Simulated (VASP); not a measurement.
Li$_{2}$Se (antifluorite): the lattice constant a from VASP (plane waves, PAW) at several levels of theory. Static lattice.  The measured value holds thermal and zero-point effects that the static calculation lacks.

```json
[
 {"level": "LDA", "lattice constant a (Å)": "5.855", "error against measurement": "-2.4 %"},
 {"level": "PBE", "lattice constant a (Å)": "6.009", "error against measurement": "+0.1 %"},
 {"level": "PBEsol", "lattice constant a (Å)": "5.953", "error against measurement": "-0.8 %"},
 {"level": "RPBE", "lattice constant a (Å)": "6.085", "error against measurement": "+1.4 %"},
 {"level": "AM05", "lattice constant a (Å)": "5.984", "error against measurement": "-0.3 %"},
 {"level": "PBE-D3(BJ)", "lattice constant a (Å)": "5.861", "error against measurement": "-2.3 %"},
 {"level": "PBE-D4", "lattice constant a (Å)": "5.940", "error against measurement": "-1.0 %"},
 {"level": "optB88-vdW", "lattice constant a (Å)": "5.996", "error against measurement": "-0.1 %"},
 {"level": "rev-vdW-DF2", "lattice constant a (Å)": "5.986", "error against measurement": "-0.3 %"},
 {"level": "revTPSS", "lattice constant a (Å)": "5.990", "error against measurement": "-0.2 %"},
 {"level": "SCAN", "lattice constant a (Å)": "5.968", "error against measurement": "-0.6 %"},
 {"level": "r2SCAN", "lattice constant a (Å)": "5.980", "error against measurement": "-0.4 %"},
 {"level": "r2SCAN+rVV10", "lattice constant a (Å)": "5.960", "error against measurement": "-0.7 %"}
]
```

Measured: 6.002 Å (as given by Syrotyuk et al., Condensed Matter Physics (2015), arXiv:1510.06546).

The cell of the LDA run:

```cif
data_Li8Se4
_chemical_formula_sum 'Li8 Se4'
_space_group_name_H-M_alt 'Fm-3m'
_space_group_IT_number 225
_space_group_name_Hall '-F 4 2 3'
_cell_length_a 5.85513
_cell_length_b 5.85513
_cell_length_c 5.85513
_cell_angle_alpha 90.000
_cell_angle_beta 90.000
_cell_angle_gamma 90.000
loop_
_atom_site_label
_atom_site_type_symbol
_atom_site_symmetry_multiplicity
_atom_site_Wyckoff_symbol
_atom_site_fract_x
_atom_site_fract_y
_atom_site_fract_z
_atom_site_occupancy
Li1 Li 8 c 0.25000 0.25000 0.25000 1
Se1 Se 4 a 0.00000 0.00000 0.00000 1
```
(The calculation used a cell of 3 atoms; values per cell refer to that cell.)

Only levels that ran to the end are used. Left out are those held back, those with too coarse a band path, GW runs whose mesh misses a band edge, hybrids' fits of cells that aren't cubic and levels without matching references; a question may draw on a part of the rest.

The compound is Li2Se in the antifluorite structure.
